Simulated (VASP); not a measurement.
# ZnPt (P4/mmm) in VASP: single point with PBEsol

Aim: the single point of ZnPt with PBEsol.

Program: VASP 6.6.1. These are calculated values, not measurements. Logs are shortened: lines on timing, memory, paths and dates and some standing lists are left out, and cuts for length are marked.

**1. The cell of the first run**

It takes space group P4/mmm (No. 123, tetragonal). The conventional cell has a = 2.531 Å, b = 2.531 Å, c = 3.103 Å, α = 90.00°, β = 90.00°, γ = 90.00°. Zn (site symmetry 4/mmm) has 8 Pt at 2.37 Å and 6 Zn at 2.53 to 3.10 Å within 3.2 Å. Pt (site symmetry 4/mmm) has 8 Zn at 2.37 Å and 6 Pt at 2.53 to 3.10 Å within 3.2 Å.

**2. Single point, PBEsol (9.94 Å³/atom)**

INCAR reads:

```
SYSTEM = ZnPt
  PREC = Accurate
  ENCUT = 570
  EDIFF = 1E-6
  ISMEAR = -1
  SIGMA = 0.05
  LREAL = .FALSE.
  LASPH = .TRUE.
  NELM = 120
  ALGO = Normal
  ISIF = 2
  LWAVE = .FALSE.
  LCHARG = .FALSE.
  GGA = PS
  NBANDS = 22
  GGA_COMPAT = .FALSE.
```

KPOINTS reads:

```
Automatic mesh
0
G
  13 13 10
  0 0 0
```

POSCAR reads:

```
ZnPt
1.0
    2.5312926353      0.0000000000      0.0000000000
    0.0000000000      2.5312926353      0.0000000000
    0.0000000000      0.0000000000      3.1028381413
Zn Pt
1 1
Direct
    0.5000000000      0.5000000000      0.5000000000
    0.0000000000      0.0000000000      0.0000000000
```

Potentials or basis: VASP PAW PBE potentials, release 64 (Zn, Pt_sv_GW).

On the command line:

```sh
> cat potpaw_PBE.64/Zn/POTCAR potpaw_PBE.64/Pt_sv_GW/POTCAR > POTCAR
> mpirun -np 1 vasp_std > vasp.out
```

OUTCAR:

```text
SYSTEM = ZnPt
   PREC = Accurate
   ENCUT = 570
   EDIFF = 1E-6
   ISMEAR = -1
   LREAL = .FALSE.
   LASPH = .TRUE.
   NELM = 120
   ISIF = 2
   GGA = PS

 ion  position               nearest neighbor table
   1  0.500  0.500  0.500-   2 2.37   2 2.37   2 2.37   2 2.37   2 2.37   2 2.37   2 2.37   2 2.37

   2  0.000  0.000  0.000-   1 2.37   1 2.37   1 2.37   1 2.37   1 2.37   1 2.37   1 2.37   1 2.37

  LATTYP: Found a simple tetragonal cell.
 ALAT       =     2.5312926353
 C/A-ratio  =     1.2257919523

  Lattice vectors:

 A1 = (   2.5312926353,   0.0000000000,   0.0000000000)
 A2 = (   0.0000000000,   2.5312926353,   0.0000000000)
 A3 = (   0.0000000000,   0.0000000000,   3.1028381413)

Analysis of symmetry for initial positions (statically):
=====================================================================
 Subroutine PRICEL returns:
 Original cell was already a primitive cell.

 Routine SETGRP: Setting up the symmetry group for a
 simple tetragonal supercell.

 Subroutine GETGRP returns: Found 16 space group operations
 (whereof 16 operations were pure point group operations)
 out of a pool of 16 trial point group operations.

The static configuration has the point symmetry D_4h.

Analysis of symmetry for dynamics (positions and initial velocities):
=====================================================================
 Subroutine PRICEL returns:
 Original cell was already a primitive cell.

 Routine SETGRP: Setting up the symmetry group for a
 simple tetragonal supercell.

 Subroutine GETGRP returns: Found 16 space group operations
 (whereof 16 operations were pure point group operations)
 out of a pool of 16 trial point group operations.

The dynamic configuration has the point symmetry D_4h.

 Subroutine INISYM returns: Found 16 space group operations
 (whereof 16 operations are pure point group operations),
 and found     1 'primitive' translations

----------------------------------------------------------------------------------------

                                     Primitive cell

  volume of cell :      19.8813

  direct lattice vectors                    reciprocal lattice vectors
     2.531292635  0.000000000  0.000000000     0.395055074  0.000000000  0.000000000
     0.000000000  2.531292635  0.000000000     0.000000000  0.395055074  0.000000000
     0.000000000  0.000000000  3.102838141     0.000000000  0.000000000  0.322285583

  length of vectors
     2.531292635  2.531292635  3.102838141     0.395055074  0.395055074  0.322285583

[... 73 lines left out ...]
   ICHARG =      2    charge: 1-file 2-atom 10-const
   ISPIN  =      1    spin polarized calculation?
   LNONCOLLINEAR =      F non collinear calculations
   LSORBIT =      F    spin-orbit coupling
   LASPH  =      T    aspherical Exc in radial PAW
   ENCUT  =  570.0 eV  41.89 Ry    6.47 a.u.   4.93  4.93  6.04*2*pi/ulx,y,z
   NELM   =    120;   NELMIN=  2; NELMDL= -5     # of ELM steps
   EDIFF  = 0.1E-05   stopping-criterion for ELM
   LREAL  =      F    real-space projection
   EDIFFG = 0.1E-04   stopping-criterion for IOM
   NSW    =      0    number of steps for IOM
   IBRION =     -1    ionic relax: 0-MD 1-quasi-New 2-CG
   NFREE  =      0    steps in history (QN), initial steepest desc. (CG)
   ISIF   =      2    stress and relaxation
   ISYM   =      2    0-nonsym 1-usesym 2-fastsym
   POTIM  = 0.5000    time-step for ionic-motion
   TEBEG  =    0.0;   TEEND  =   0.0 temperature during run
   PSTRESS=    0.0 pullay stress
   NELECT =      30.0000    total number of electrons
   NUPDOWN=      -1.0000    fix difference up-down
   EMIN   =  10.00;   EMAX   =-10.00  energy-range for DOS
   EFERMI =   0.00;   METHOD = LEGACY
   ISMEAR =    -1;   SIGMA  =   0.05  broadening in eV -4-tet -1-fermi 0-gaus
   EFERMI_NEDOS =   21; number of points for ismear=-14 and -15
   IALGO  =     38    algorithm
   IMIX   =      4    mixing-type and parameters
     AMIX     =   0.40;   BMIX     =  1.00
     AMIX_MAG =   1.60;   BMIX_MAG =  1.00
  volume/ion in A,a.u.               =       9.94        67.08
  Fermi-wavevector in a.u.,A,eV,Ry     =   1.877734  3.548402 47.972556  3.525883
  Thomas-Fermi vector in A             =   2.921937
   LORBIT       =      0    0 simple, 1 ext, 2 COOP (PROOUT), +10 PAW based schemes
   GGA     = PS    functional components
   LHFCALC =     F    Hartree Fock is set to
   AEXX    =    0.0000 exact exchange contribution
   IVDW    =     0    specifies the selected vdW correction
   LEPSILON=     F    determine dielectric tensor
   LRPA    =     F    only Hartree local field effects (RPA)
 non-spin polarized calculation
  energy-cutoff  :      570.00
  volume of cell :       19.88
 maximum number of plane-waves:       626
 NGX is ok and might be reduce to    20
   NGX =  9   NGY =  9   NGZ = 13

 number of electron      29.9999999 magnetization

 Free energy of the ion-electron system (eV)
  ---------------------------------------------------
  ext. energy  EPLUGINS =         0.00000000
  ---------------------------------------------------
  free energy    TOTEN  =        -6.67824130 eV

  energy without entropy =       -6.67551608  energy(sigma->0) =       -6.67687869

 E-fermi :  12.9438     XC(G=0): -15.7167

 val. band max:       12.9254811841   @ k =   0.4615   0.1538   0.5000
 cond. band min:      13.0120930533   @ k =   0.4615   0.4615   0.2000
 fundamental gap:      0.0866118692
 Fermi energy:        12.9437711885

 k-point     1 :       0.0000    0.0000    0.0000
  band No.  band energies     occupation
      1     -86.8684      2.00000
      2     -41.1145      2.00000
      3     -40.8286      2.00000
      4     -40.8286      2.00000
      5      -1.7384      2.00000
      6       1.8035      2.00000
[... 589 lines left out ...]
     21      29.9460      0.00000
     22      30.1164      0.00000

 [... further k-points ...]
[... 5 lines left out ...]
  --------------------------------------------------------------------------------------
  -------------------------------------------------------------------------------------
  Total       20.8063554     20.8063554     19.7432981      0.0000000      0.0000000      0.0000000
  in kB     1676.7285617   1676.7285617   1591.0596197      0.0000000      0.0000000      0.0000000
  external PRESSURE =    1648.1722477 kB  Pullay stress =       0.0000000 kB

 VOLUME and BASIS-vectors are now :
 -----------------------------------------------------------------------------
  energy-cutoff  :      570.00
  volume of cell :       19.88
      direct lattice vectors                 reciprocal lattice vectors
     2.531292635  0.000000000  0.000000000     0.395055074  0.000000000  0.000000000
     0.000000000  2.531292635  0.000000000     0.000000000  0.395055074  0.000000000
     0.000000000  0.000000000  3.102838141     0.000000000  0.000000000  0.322285583

 POSITION                                       TOTAL-FORCE (eV/Angst)
 -----------------------------------------------------------------------------------
      1.26565      1.26565      1.55142         0.000000      0.000000      0.000000
      0.00000      0.00000      0.00000         0.000000      0.000000      0.000000
 -----------------------------------------------------------------------------------
    total drift:                               -0.000000      0.000000      0.000000

  FREE ENERGIE OF THE ION-ELECTRON SYSTEM (eV)
  ---------------------------------------------------
  free  energy   TOTEN  =        -6.6782413017 eV

  energy  without entropy=       -6.6755160848  energy(sigma->0) =       -6.67687869
```

OSZICAR:

```text
N       E                     dE             d eps       ncg     rms          rms(c)
DAV:   1     0.280769425978E+03    0.28077E+03   -0.18697E+04  8548   0.230E+03
DAV:   2     0.680910703771E+01   -0.27396E+03   -0.25909E+03  7772   0.537E+02
DAV:   3    -0.765184476159E+01   -0.14461E+02   -0.14261E+02  8508   0.120E+02
DAV:   4    -0.778817121694E+01   -0.13633E+00   -0.13627E+00  8082   0.117E+01
DAV:   5    -0.778891585215E+01   -0.74464E-03   -0.74463E-03  8628   0.920E-01    0.883E+01
DAV:   6    -0.673715402963E+01    0.10518E+01   -0.24039E+00 10254   0.187E+01    0.490E+01
DAV:   7    -0.671795558298E+01    0.19198E-01   -0.70983E-01  8596   0.247E+01    0.132E+01
DAV:   8    -0.668167726186E+01    0.36278E-01   -0.17819E-01  8550   0.136E+01    0.202E+00
DAV:   9    -0.667841593869E+01    0.32613E-02   -0.17906E-02 10538   0.235E+00    0.883E-01
DAV:  10    -0.667826460592E+01    0.15133E-03   -0.16058E-03  8082   0.428E-01    0.104E-01
DAV:  11    -0.667824021428E+01    0.24392E-04   -0.76984E-05 10616   0.221E-01    0.279E-02
DAV:  12    -0.667824133111E+01   -0.11168E-05   -0.12335E-05  8142   0.317E-02    0.104E-02
DAV:  13    -0.667824130173E+01    0.29382E-07   -0.14141E-07  4314   0.785E-03
   1 F= -.66782413E+01 E0= -.66768787E+01  d E =-.272522E-02
```

stdout:

```text
POSCAR found type information on POSCAR ZnPt
 POSCAR found :  2 types and       2 ions
 scaLAPACK will be used
 -----------------------------------------------------------------------------
|                                                                             |
|                                                                             |
|     You enforced a specific xc type in the INCAR file but a different       |
|     I HOPE YOU KNOW WHAT YOU ARE DOING!                                     |
|                                                                             |
 -----------------------------------------------------------------------------

 LDA part: xc-table for (Slater+PW92), standard interpolation
 POSCAR, INCAR and KPOINTS ok, starting setup
 FFT: planning ... GRIDC
 FFT: planning ... GRID_SOFT
 FFT: planning ... GRID
 WAVECAR not read
 entering main loop
```

Run time: 43 s. Hardware: 1 thread of Intel Xeon Platinum 8488C (Sapphire Rapids), shared host; peak memory 0.2 GiB.

What came out:

| Property | Result |
| --- | --- |
| Free energy | -6.6782 eV |
| Pressure | 164.8 GPa |
| Band gap on the k mesh | zero (bands 15 and 16 overlap by 6.45 eV) |

Caveat: the stress differs along the axes, from 159 to 168 GPa; the PAW data sets were made with another functional, which shifts forces and pressure a little; spin-orbit coupling is left out, which moves the levels of the heavy elements.

The gap in the log of VASP goes by the Fermi energy; the results here count the filled bands.